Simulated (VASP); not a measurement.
# NiS (P6_3/mmc) in VASP: single point with r2SCAN

Aim: the single point of NiS with r2SCAN.

Program: VASP 6.6.1. These are calculated values, not measurements. Logs are shortened: lines on timing, memory, paths and dates and some standing lists are left out, and cuts for length are marked.

### 1 The structure

It takes space group P6_3/mmc (No. 194, hexagonal). Conventional cell: a = 3.439 Å, b = 3.439 Å, c = 5.351 Å, α = 90.00°, β = 90.00°, γ = 120.00°. Ni (site symmetry -3m) is surrounded by 6 S at 2.39 Å and 2 Ni at 2.68 Å. S (site symmetry -6m2) is surrounded by 6 Ni at 2.39 Å.

### 2 Single point, r2SCAN

The input, POSCAR:

```
NiS
1.0
    3.4394981000      0.0000000000      0.0000000000
   -1.7197490500      2.9786927400      0.0000000000
    0.0000000000      0.0000000000      5.3514000000
Ni S
2 2
Direct
    0.0000000000      0.0000000000      0.0000000000
    0.0000000000      0.0000000000      0.5000000000
    0.3333333300      0.6666666700      0.2500000000
    0.6666666700      0.3333333300      0.7500000000
```

The input, INCAR.step1:

```
SYSTEM = NiS
PREC = Accurate
ENCUT = 520
ISMEAR = -1
SIGMA = 0.02
LREAL = .False.
LASPH = .True.
NELM = 60
NBANDS = 24
GGA = PE
ALGO = Normal
EDIFF = 1E-4
LWAVE = .True.
LCHARG = .False.
```

The input, INCAR.step2:

```
SYSTEM = NiS
PREC = Accurate
ENCUT = 520
EDIFF = 1E-6
ISMEAR = -1
SIGMA = 0.02
LREAL = .False.
LASPH = .True.
NELM = 60
ALGO = Normal
ISIF = 2
LWAVE = .False.
LCHARG = .True.
METAGGA = R2SCAN
LMIXTAU = .True.
LELF = .True.
LVHAR = .True.
NBANDS = 24
ISTART = 1
```

The input, KPOINTS:

```
Automatic mesh
0
Gamma
  6 6 4
  0 0 0
```

Potentials or basis: VASP PAW PBE potentials, release 64 (Ni, S).

Command:

```
cat potpaw_PBE.64/Ni/POTCAR potpaw_PBE.64/S/POTCAR > POTCAR
cp INCAR.step1 INCAR
mpirun -np 1 vasp_std > vasp.out
cp INCAR.step2 INCAR
mpirun -np 1 vasp_std > vasp.out
```

OUTCAR:

```text
SYSTEM = NiS
   PREC = Accurate
   ENCUT = 520
   EDIFF = 1E-6
   ISMEAR = -1
   LREAL = .False.
   LASPH = .True.
   NELM = 60
   ISIF = 2
   METAGGA = R2SCAN
   ISTART = 1

 ion  position               nearest neighbor table
   1  0.000  0.000  0.000-   3 2.39   4 2.39   4 2.39   3 2.39   4 2.39   3 2.39   2 2.68   2 2.68

   2  0.000  0.000  0.500-   3 2.39   4 2.39   4 2.39   3 2.39   4 2.39   3 2.39   1 2.68   1 2.68

   3  0.333  0.667  0.250-   1 2.39   2 2.39   1 2.39   2 2.39   1 2.39   2 2.39
   4  0.667  0.333  0.750-   1 2.39   2 2.39   1 2.39   2 2.39   1 2.39   2 2.39

  LATTYP: Found a hexagonal cell.
 ALAT       =     3.4394981000
 C/A-ratio  =     1.5558665376

  Lattice vectors:

 A1 = (   3.4394981000,   0.0000000000,   0.0000000000)
 A2 = (  -1.7197490500,   2.9786927400,   0.0000000000)
 A3 = (   0.0000000000,   0.0000000000,   5.3514000000)

Analysis of symmetry for initial positions (statically):
=====================================================================
 Subroutine PRICEL returns:
 Original cell was already a primitive cell.

 Routine SETGRP: Setting up the symmetry group for a
 hexagonal supercell.

 Subroutine GETGRP returns: Found 24 space group operations
 (whereof 12 operations were pure point group operations)
 out of a pool of 24 trial point group operations.

The static configuration has the point symmetry D_3d.
 The point group associated with its full space group is D_6h.

Analysis of symmetry for dynamics (positions and initial velocities):
=====================================================================
 Subroutine PRICEL returns:
 Original cell was already a primitive cell.

 Routine SETGRP: Setting up the symmetry group for a
 hexagonal supercell.

 Subroutine GETGRP returns: Found 24 space group operations
 (whereof 12 operations were pure point group operations)
 out of a pool of 24 trial point group operations.

The dynamic configuration has the point symmetry D_3d.
 The point group associated with its full space group is D_6h.

 Subroutine INISYM returns: Found 24 space group operations
 (whereof 12 operations are pure point group operations),
 and found     1 'primitive' translations

----------------------------------------------------------------------------------------

                                     Primitive cell

  volume of cell :      54.8262

  direct lattice vectors                    reciprocal lattice vectors
     3.439498100  0.000000000  0.000000000     0.290740094  0.167858871  0.000000000
    -1.719749050  2.978692740  0.000000000     0.000000000  0.335717742  0.000000000
     0.000000000  0.000000000  5.351400000     0.000000000  0.000000000  0.186866988

  length of vectors
     3.439498100  3.439498108  5.351400000     0.335717743  0.335717742  0.186866988

  position of ions in fractional coordinates (direct lattice)
     0.000000000  0.000000000  0.000000000
     0.000000000  0.000000000  0.500000000
     0.333333330  0.666666670  0.250000000
     0.666666670  0.333333330  0.750000000

  ion indices of the primitive-cell ions
   primitive index   ion index
                 1           1
                 2           2
                 3           3
                 4           4

----------------------------------------------------------------------------------------

 KPOINTS: Automatic mesh

Automatic generation of k-mesh.
 Grid dimensions read from file:
 generate k-points for:    6    6    4

 Generating k-lattice:

  Cartesian coordinates                     Fractional coordinates (reciprocal lattice)
     0.048456682  0.027976478  0.000000000     0.166666667  0.000000000  0.000000000
     0.000000000  0.055952957  0.000000000     0.000000000  0.166666667  0.000000000
     0.000000000  0.000000000  0.046716747     0.000000000  0.000000000  0.250000000

  Length of vectors
     0.055952957  0.055952957  0.046716747

  Shift w.r.t. Gamma in fractional coordinates (k-lattice)
     0.000000000  0.000000000  0.000000000

 Subroutine IBZKPT returns following result:
 ===========================================

 Found     21 irreducible k-points:

 Following reciprocal coordinates:
            Coordinates               Weight
  0.000000  0.000000  0.000000      1.000000
  0.166667  0.000000  0.000000      6.000000
  0.333333  0.000000  0.000000      6.000000
  0.500000  0.000000  0.000000      3.000000
  0.166667  0.166667  0.000000      6.000000
  0.333333  0.166667  0.000000     12.000000
[... 13 lines left out ...]
  0.333333  0.166667  0.500000     12.000000
  0.333333  0.333333  0.500000      2.000000
   k-points           NKPTS =     21   k-points in BZ     NKDIM =     21   number of bands    NBANDS=     24
   number of dos      NEDOS =    301   number of ions     NIONS =      4
   total plane-waves  NPLWV =  31360
   dimension x,y,z NGX =    28 NGY =   28 NGZ =   40
   dimension x,y,z NGXF=    56 NGYF=   56 NGZF=   80
   ions per type =               2   2
   NGX,Y,Z   is equivalent  to a cutoff of  13.53, 13.53, 12.43 a.u.
   NGXF,Y,Z  is equivalent  to a cutoff of  27.07, 27.07, 24.85 a.u.
 SYSTEM =  NiS
   PREC   = accura    normal or accurate (medium, high low for compatibility)
   ISTART =      1    job   : 0-new  1-cont  2-samecut
   ICHARG =      0    charge: 1-file 2-atom 10-const
   ISPIN  =      1    spin polarized calculation?
   LNONCOLLINEAR =      F non collinear calculations
   LSORBIT =      F    spin-orbit coupling
   LASPH  =      T    aspherical Exc in radial PAW
   ENCUT  =  520.0 eV  38.22 Ry    6.18 a.u.   6.40  6.40  9.95*2*pi/ulx,y,z
   NELM   =     60;   NELMIN=  2; NELMDL=  0     # of ELM steps
   EDIFF  = 0.1E-05   stopping-criterion for ELM
   LREAL  =      F    real-space projection
   EDIFFG = 0.1E-04   stopping-criterion for IOM
   NSW    =      0    number of steps for IOM
   IBRION =     -1    ionic relax: 0-MD 1-quasi-New 2-CG
   NFREE  =      0    steps in history (QN), initial steepest desc. (CG)
   ISIF   =      2    stress and relaxation
   ISYM   =      2    0-nonsym 1-usesym 2-fastsym
   POTIM  = 0.5000    time-step for ionic-motion
   TEBEG  =    0.0;   TEEND  =   0.0 temperature during run
   PSTRESS=    0.0 pullay stress
   NELECT =      32.0000    total number of electrons
   NUPDOWN=      -1.0000    fix difference up-down
   EMIN   =  10.00;   EMAX   =-10.00  energy-range for DOS
   EFERMI =   0.00;   METHOD = LEGACY
   ISMEAR =    -1;   SIGMA  =   0.02  broadening in eV -4-tet -1-fermi 0-gaus
   EFERMI_NEDOS =   21; number of points for ismear=-14 and -15
   IALGO  =     38    algorithm
   IMIX   =      4    mixing-type and parameters
     AMIX     =   0.40;   BMIX     =  1.00
     AMIX_MAG =   1.60;   BMIX_MAG =  1.00
  volume/ion in A,a.u.               =      13.71        92.50
  Fermi-wavevector in a.u.,A,eV,Ry     =   1.368134  2.585399 25.467272  1.871792
  Thomas-Fermi vector in A             =   2.494125
   LORBIT       =      0    0 simple, 1 ext, 2 COOP (PROOUT), +10 PAW based schemes
   METAGGA = R2SCAN    functional components
   LHFCALC =     F    Hartree Fock is set to
   AEXX    =    0.0000 exact exchange contribution
   IVDW    =     0    specifies the selected vdW correction
   LEPSILON=     F    determine dielectric tensor
   LRPA    =     F    only Hartree local field effects (RPA)
 non-spin polarized calculation
  energy-cutoff  :      520.00
  volume of cell :       54.83
 maximum number of plane-waves:      1496
 NGX is ok and might be reduce to    28
   NGX = 13   NGY = 13   NGZ = 19

 number of electron      31.9999996 magnetization

 Free energy of the ion-electron system (eV)
  ---------------------------------------------------
  ext. energy  EPLUGINS =         0.00000000
  ---------------------------------------------------
  free energy    TOTEN  =       -41.30813819 eV

  energy without entropy =      -41.30361503  energy(sigma->0) =      -41.30587661

 E-fermi :   8.2800     XC(G=0): -12.3903

 val. band max:        8.2723605211   @ k =   0.1667   0.0000   0.0000
 cond. band min:       8.4116017254   @ k =   0.3333   0.1667   0.2500
 fundamental gap:      0.1392412043
 Fermi energy:         8.2800348539

 k-point     1 :       0.0000    0.0000    0.0000
  band No.  band energies     occupation
      1      -8.0338      2.00000
      2      -5.7631      2.00000
      3       0.4197      2.00000
      4       3.4515      2.00000
      5       3.4515      2.00000
      6       5.0684      2.00000
[... 16 lines left out ...]
     23      18.9250      0.00000
     24      19.4941      0.00000

 k-point     2 :       0.1667    0.0000    0.0000
  band No.  band energies     occupation
      1      -7.6989      2.00000
      2      -5.6638      2.00000
      3       0.8338      2.00000
      4       3.1320      2.00000
      5       3.4842      2.00000
      6       4.1650      2.00000
[... 16 lines left out ...]
     23      16.8515      0.00000
     24      17.3640      0.00000

 k-point     3 :       0.3333    0.0000    0.0000
  band No.  band energies     occupation
      1      -6.8258      2.00000
      2      -5.5281      2.00000
      3       1.6197      2.00000
      4       1.9546      2.00000
      5       2.8165      2.00000
      6       3.5204      2.00000
[... 16 lines left out ...]
     23      17.9696      0.00000
     24      18.2584      0.00000
[... 433 lines left out ...]
 k-point    20 :       0.3333    0.1667    0.5000
  band No.  band energies     occupation
      1      -5.8575      2.00000
      2      -5.8575      2.00000
      3       1.2007      2.00000
      4       1.2007      2.00000
      5       3.1849      2.00000
      6       3.1849      2.00000
[... 16 lines left out ...]
     23      17.0349      0.00000
     24      17.0349      0.00000

 k-point    21 :       0.3333    0.3333    0.5000
  band No.  band energies     occupation
      1      -5.6616      2.00000
      2      -5.6616      2.00000
      3       1.7102      2.00000
      4       1.7102      2.00000
      5       2.0070      2.00000
      6       2.0070      2.00000
[... 16 lines left out ...]
     23      17.8910      0.00000
     24      17.8910      0.00000

------------------------ aborting loop because EDIFF is reached ----------------------------------------

  FORCE on cell =-STRESS in cart. coord.  units (eV):
  Direction    XX          YY          ZZ          XY          YZ          ZX
  --------------------------------------------------------------------------------------
  -------------------------------------------------------------------------------------
  Total       -1.6807217     -1.6807217     -2.2181942      0.0000000      0.0000000      0.0000000
  in kB      -49.1154581    -49.1154584    -64.8219292      0.0000000      0.0000000      0.0000000
  external PRESSURE =     -54.3509486 kB  Pullay stress =       0.0000000 kB

 VOLUME and BASIS-vectors are now :
 -----------------------------------------------------------------------------
  energy-cutoff  :      520.00
  volume of cell :       54.83
      direct lattice vectors                 reciprocal lattice vectors
     3.439498100  0.000000000  0.000000000     0.290740094  0.167858871  0.000000000
    -1.719749050  2.978692740  0.000000000     0.000000000  0.335717742  0.000000000
     0.000000000  0.000000000  5.351400000     0.000000000  0.000000000  0.186866988

 POSITION                                       TOTAL-FORCE (eV/Angst)
 -----------------------------------------------------------------------------------
      0.00000      0.00000      0.00000        -0.000000     -0.000000      0.000000
      0.00000      0.00000      2.67570        -0.000000     -0.000000      0.000000
     -0.00000      1.98580      1.33785         0.000000     -0.000000      0.000000
      1.71975      0.99290      4.01355        -0.000000      0.000000     -0.000000
 -----------------------------------------------------------------------------------
    total drift:                               -0.000000      0.000000      0.000000

  FREE ENERGIE OF THE ION-ELECTRON SYSTEM (eV)
  ---------------------------------------------------
  free  energy   TOTEN  =       -41.3081381940 eV

  energy  without entropy=      -41.3036150311  energy(sigma->0) =      -41.30587661
```

Run time: 89 s. Hardware: 1 thread of Intel Xeon 6975P-C (Granite Rapids), shared host; peak memory 0.18 GiB.

Results:

```yaml
Free_energy: -41.3081 eV
Pressure: -5.4 GPa
Band_gap_on_the_k_mesh: none (metal or under the smearing width)
```

Caveat: the PAW data sets were made with another functional, which shifts forces and pressure a little; the run has no spin polarisation. With open d or f shells a metallic result of r2SCAN can be an artefact of self-interaction; +U or a hybrid may open a gap.
